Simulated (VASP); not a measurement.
# HfOs (Pm-3m) in VASP: a series of runs, part 2 of 2

VASP 6.6.1. Earlier steps stand in the parts before.

## 4. Electric field gradients, PBEsol

This run uses another cell than the first one, of 16.99 Å³/atom.

The input, INCAR:

```
SYSTEM = HfOs
ALGO = Normal
EDIFF = 1E-8
ENCUT = 520
GGA = PS
ISIF = 2
ISMEAR = -1
LASPH = .TRUE.
LCHARG = .FALSE.
LEFG = .TRUE.
LREAL = .FALSE.
LWAVE = .FALSE.
NBANDS = 16
NELM = 60
PREC = Accurate
SIGMA = 0.05
```

The input, KPOINTS:

```
k-points
0
G
  10 10 10
  0 0 0
```

The input, POSCAR:

```
HfOs
1.0
    3.2390000000      0.0000000000      0.0000000000
    0.0000000000      3.2390000000      0.0000000000
    0.0000000000      0.0000000000      3.2390000000
Hf Os
1 1
Direct
    0.0000000000      0.0000000000      0.0000000000
    0.5000000000      0.5000000000      0.5000000000
```

Potentials or basis: VASP PAW PBE potentials, release 64 (Hf_pv, Os).

Launch:

```console
$ cat potpaw_PBE.64/Hf_pv/POTCAR potpaw_PBE.64/Os/POTCAR > POTCAR
$ mpirun -np 1 vasp_std > vasp.out
```

OUTCAR:

```text
SYSTEM = HfOs
   EDIFF = 1E-8
   ENCUT = 520
   GGA = PS
   ISIF = 2
   ISMEAR = -1
   LASPH = .TRUE.
   LREAL = .FALSE.
   NELM = 60
   PREC = Accurate

 ion  position               nearest neighbor table
   1  0.000  0.000  0.000-   2 2.81   2 2.81   2 2.81   2 2.81   2 2.81   2 2.81   2 2.81   2 2.81

   2  0.500  0.500  0.500-   1 2.81   1 2.81   1 2.81   1 2.81   1 2.81   1 2.81   1 2.81   1 2.81

  LATTYP: Found a simple cubic cell.
 ALAT       =     3.2390000000

  Lattice vectors:

 A1 = (   3.2390000000,   0.0000000000,   0.0000000000)
 A2 = (   0.0000000000,   3.2390000000,   0.0000000000)
 A3 = (   0.0000000000,   0.0000000000,   3.2390000000)

Analysis of symmetry for initial positions (statically):
=====================================================================
 Subroutine PRICEL returns:
 Original cell was already a primitive cell.

 Routine SETGRP: Setting up the symmetry group for a
 simple cubic supercell.

 Subroutine GETGRP returns: Found 48 space group operations
 (whereof 48 operations were pure point group operations)
 out of a pool of 48 trial point group operations.

The static configuration has the point symmetry O_h .

Analysis of symmetry for dynamics (positions and initial velocities):
=====================================================================
 Subroutine PRICEL returns:
 Original cell was already a primitive cell.

 Routine SETGRP: Setting up the symmetry group for a
 simple cubic supercell.

 Subroutine GETGRP returns: Found 48 space group operations
 (whereof 48 operations were pure point group operations)
 out of a pool of 48 trial point group operations.

The dynamic configuration has the point symmetry O_h .

 Subroutine INISYM returns: Found 48 space group operations
 (whereof 48 operations are pure point group operations),
 and found     1 'primitive' translations

----------------------------------------------------------------------------------------

                                     Primitive cell

  volume of cell :      33.9807

  direct lattice vectors                    reciprocal lattice vectors
     3.239000000  0.000000000  0.000000000     0.308737265  0.000000000  0.000000000
     0.000000000  3.239000000  0.000000000     0.000000000  0.308737265  0.000000000
     0.000000000  0.000000000  3.239000000     0.000000000  0.000000000  0.308737265

  length of vectors
     3.239000000  3.239000000  3.239000000     0.308737265  0.308737265  0.308737265

  position of ions in fractional coordinates (direct lattice)
     0.000000000  0.000000000  0.000000000
     0.500000000  0.500000000  0.500000000

  ion indices of the primitive-cell ions
   primitive index   ion index
                 1           1
                 2           2

----------------------------------------------------------------------------------------

 KPOINTS: k-points

Automatic generation of k-mesh.
 Grid dimensions read from file:
[... 72 lines left out ...]
   ISYM   =      2    0-nonsym 1-usesym 2-fastsym
   POTIM  = 0.5000    time-step for ionic-motion
   TEBEG  =    0.0;   TEEND  =   0.0 temperature during run
   PSTRESS=    0.0 pullay stress
   NELECT =      18.0000    total number of electrons
   NUPDOWN=      -1.0000    fix difference up-down
   EMIN   =  10.00;   EMAX   =-10.00  energy-range for DOS
   EFERMI =   0.00;   METHOD = LEGACY
   ISMEAR =    -1;   SIGMA  =   0.05  broadening in eV -4-tet -1-fermi 0-gaus
   EFERMI_NEDOS =   21; number of points for ismear=-14 and -15
   IALGO  =     38    algorithm
   IMIX   =      4    mixing-type and parameters
     AMIX     =   0.40;   BMIX     =  1.00
     AMIX_MAG =   1.60;   BMIX_MAG =  1.00
  volume/ion in A,a.u.               =      16.99       114.66
  Fermi-wavevector in a.u.,A,eV,Ry     =   1.324610  2.503150 23.872671  1.754592
  Thomas-Fermi vector in A             =   2.454132
   LORBIT       =      0    0 simple, 1 ext, 2 COOP (PROOUT), +10 PAW based schemes
   GGA     = PS    functional components
   LHFCALC =     F    Hartree Fock is set to
   AEXX    =    0.0000 exact exchange contribution
   IVDW    =     0    specifies the selected vdW correction
   LEPSILON=     F    determine dielectric tensor
   LRPA    =     F    only Hartree local field effects (RPA)
 non-spin polarized calculation
  energy-cutoff  :      520.00
  volume of cell :       33.98
 maximum number of plane-waves:       934
   NGX = 13   NGY = 13   NGZ = 13

 number of electron      18.0000002 magnetization

 Free energy of the ion-electron system (eV)
  ---------------------------------------------------
  ext. energy  EPLUGINS =         0.00000000
  ---------------------------------------------------
  free energy    TOTEN  =       -24.13617999 eV

  energy without entropy =      -24.13251392  energy(sigma->0) =      -24.13434696

 E-fermi :   6.9933     XC(G=0): -12.8723

 val. band max:        6.9272557393   @ k =   0.4000   0.1000   0.0000
 cond. band min:       7.0025144207   @ k =   0.5000   0.4000   0.1000
 fundamental gap:      0.0752586814
 Fermi energy:         6.9932632717

 k-point     1 :       0.0000    0.0000    0.0000
  band No.  band energies     occupation
      1     -23.3380      2.00000
      2     -23.3380      2.00000
      3     -23.3380      2.00000
      4      -2.0963      2.00000
      5       1.6112      2.00000
      6       1.6112      2.00000
[... 433 lines left out ...]
      3     -23.3599      2.00000
      4       0.0997      2.00000
      5       2.7011      2.00000
      6       2.9053      2.00000
[... 8 lines left out ...]
     15      13.6934      0.00000
     16      18.8368      0.00000

 [... further k-points ...]

------------------------ aborting loop because EDIFF is reached ----------------------------------------

  FORCE on cell =-STRESS in cart. coord.  units (eV):
  Direction    XX          YY          ZZ          XY          YZ          ZX
  --------------------------------------------------------------------------------------
  -------------------------------------------------------------------------------------
  Total       -0.9563800     -0.9563800     -0.9563800      0.0000000      0.0000000     -0.0000000
  in kB      -45.0929041    -45.0929041    -45.0929041      0.0000000      0.0000000     -0.0000000
  external PRESSURE =     -45.0929041 kB  Pullay stress =       0.0000000 kB

 VOLUME and BASIS-vectors are now :
 -----------------------------------------------------------------------------
  energy-cutoff  :      520.00
  volume of cell :       33.98
      direct lattice vectors                 reciprocal lattice vectors
     3.239000000  0.000000000  0.000000000     0.308737265  0.000000000  0.000000000
     0.000000000  3.239000000  0.000000000     0.000000000  0.308737265  0.000000000
     0.000000000  0.000000000  3.239000000     0.000000000  0.000000000  0.308737265

 POSITION                                       TOTAL-FORCE (eV/Angst)
 -----------------------------------------------------------------------------------
      0.00000      0.00000      0.00000         0.000000      0.000000      0.000000
      1.61950      1.61950      1.61950         0.000000      0.000000      0.000000
 -----------------------------------------------------------------------------------
    total drift:                                0.000000      0.000000     -0.000000

  FREE ENERGIE OF THE ION-ELECTRON SYSTEM (eV)
  ---------------------------------------------------
  free  energy   TOTEN  =       -24.1361799897 eV

  energy  without entropy=      -24.1325139244  energy(sigma->0) =      -24.13434696

 Electric field gradients (V/A^2)
---------------------------------------------------------------------
 ion       V_xx      V_yy      V_zz      V_xy      V_xz      V_yz
---------------------------------------------------------------------
   1      -0.000    -0.000     0.000     0.000    -0.000     0.000
   2      -0.000    -0.000     0.000    -0.000     0.000    -0.000
---------------------------------------------------------------------

 Electric field gradients after diagonalization (V/A^2)
 (convention: |V_zz| > |V_xx| > |V_yy|)
----------------------------------------------------------------------
 ion       V_xx      V_yy      V_zz     asymmetry (V_yy - V_xx)/ V_zz
----------------------------------------------------------------------
   1      -0.000    -0.000     0.000       0.214
   2      -0.000    -0.000     0.000       0.138
----------------------------------------------------------------------

           NMR quadrupolar parameters

 Cq : quadrupolar parameter    Cq=e*Q*V_zz/h
 eta: asymmetry parameters     (V_yy - V_xx)/ V_zz
 Q  : nuclear electric quadrupole moment in mb (millibarn)
----------------------------------------------------------------------
 ion       Cq(MHz)       eta       Q (mb)
----------------------------------------------------------------------
   1       0.000       0.214       1.000
   2       0.000       0.138       1.000
----------------------------------------------------------------------
```

OSZICAR:

```text
N       E                     dE             d eps       ncg     rms          rms(c)
DAV:   1     0.673308319588E+02    0.67331E+02   -0.92361E+03  1792   0.108E+03
DAV:   2    -0.221527378873E+02   -0.89484E+02   -0.81507E+02  2128   0.285E+02
DAV:   3    -0.251277262849E+02   -0.29750E+01   -0.29360E+01  2264   0.389E+01
DAV:   4    -0.251526467035E+02   -0.24920E-01   -0.24916E-01  2112   0.428E+00
DAV:   5    -0.251529945420E+02   -0.34784E-03   -0.34780E-03  2344   0.411E-01    0.697E+01
DAV:   6    -0.244094631968E+02    0.74353E+00   -0.10926E+00  2336   0.751E+00    0.370E+01
DAV:   7    -0.242536028277E+02    0.15586E+00   -0.97901E-01  2264   0.690E+00    0.131E+01
DAV:   8    -0.241409718102E+02    0.11263E+00   -0.36005E-01  2408   0.458E+00    0.165E+00
DAV:   9    -0.241362716384E+02    0.47002E-02   -0.30194E-02  2232   0.136E+00    0.767E-01
DAV:  10    -0.241361771197E+02    0.94519E-04   -0.57656E-04  2248   0.184E-01    0.665E-02
DAV:  11    -0.241361800648E+02   -0.29451E-05   -0.14503E-05  2312   0.335E-02    0.755E-02
DAV:  12    -0.241361799491E+02    0.11572E-06   -0.41063E-06  2456   0.155E-02    0.121E-02
DAV:  13    -0.241361800919E+02   -0.14281E-06   -0.32330E-07  2376   0.443E-03    0.106E-02
DAV:  14    -0.241361799892E+02    0.10275E-06   -0.55209E-08  2216   0.174E-03    0.127E-03
DAV:  15    -0.241361799897E+02   -0.48681E-09   -0.38676E-09  1240   0.533E-04
   1 F= -.24136180E+02 E0= -.24134347E+02  d E =-.366607E-02
```

Run time: 9.4 s. Hardware: 1 thread of Intel Xeon 6975P-C (Granite Rapids), shared host; peak memory 0.16 GiB.

What came out:

* Free energy: -24.1362 eV
* Pressure: -4.5 GPa
* Band gap on the k mesh: zero (bands 9 and 10 overlap by 1.34 eV)
* Largest electric field gradient by atom: zero within the noise of the run

Levels at points of the mesh, in eV from the Fermi level:
| k point | band 5 | band 6 | band 7 | band 8 | band 9 | band 10 | band 11 | band 12 | band 13 | band 14 |
| --- | --- | --- | --- | --- | --- | --- | --- | --- | --- | --- |
| (0.00, 0.00, 0.00) | -5.38 | -5.38 | -1.63 | -1.63 | -1.63 | 2.45 | 2.45 | 6.03 | 6.03 | 6.03 |
| (0.50, 0.00, 0.00) | -4.56 | -3.65 | -1.82 | -1.82 | -0.99 | -0.72 | 0.99 | 1.32 | 1.32 | 4.10 |
| (0.50, 0.50, 0.00) | -5.65 | -3.41 | -3.41 | 0.46 | 0.62 | 0.80 | 0.80 | 3.24 | 6.07 | 6.35 |
| (0.50, 0.50, 0.50) | -3.24 | -3.24 | -2.10 | -2.10 | -2.10 | 0.56 | 0.56 | 4.13 | 6.29 | 6.29 |

Caveat: the pressure is far from zero, so the cell isn’t at rest at this level; the potentials were made for another functional, which shifts forces and pressure; spin-orbit coupling is left out, which moves the levels of the heavy elements.
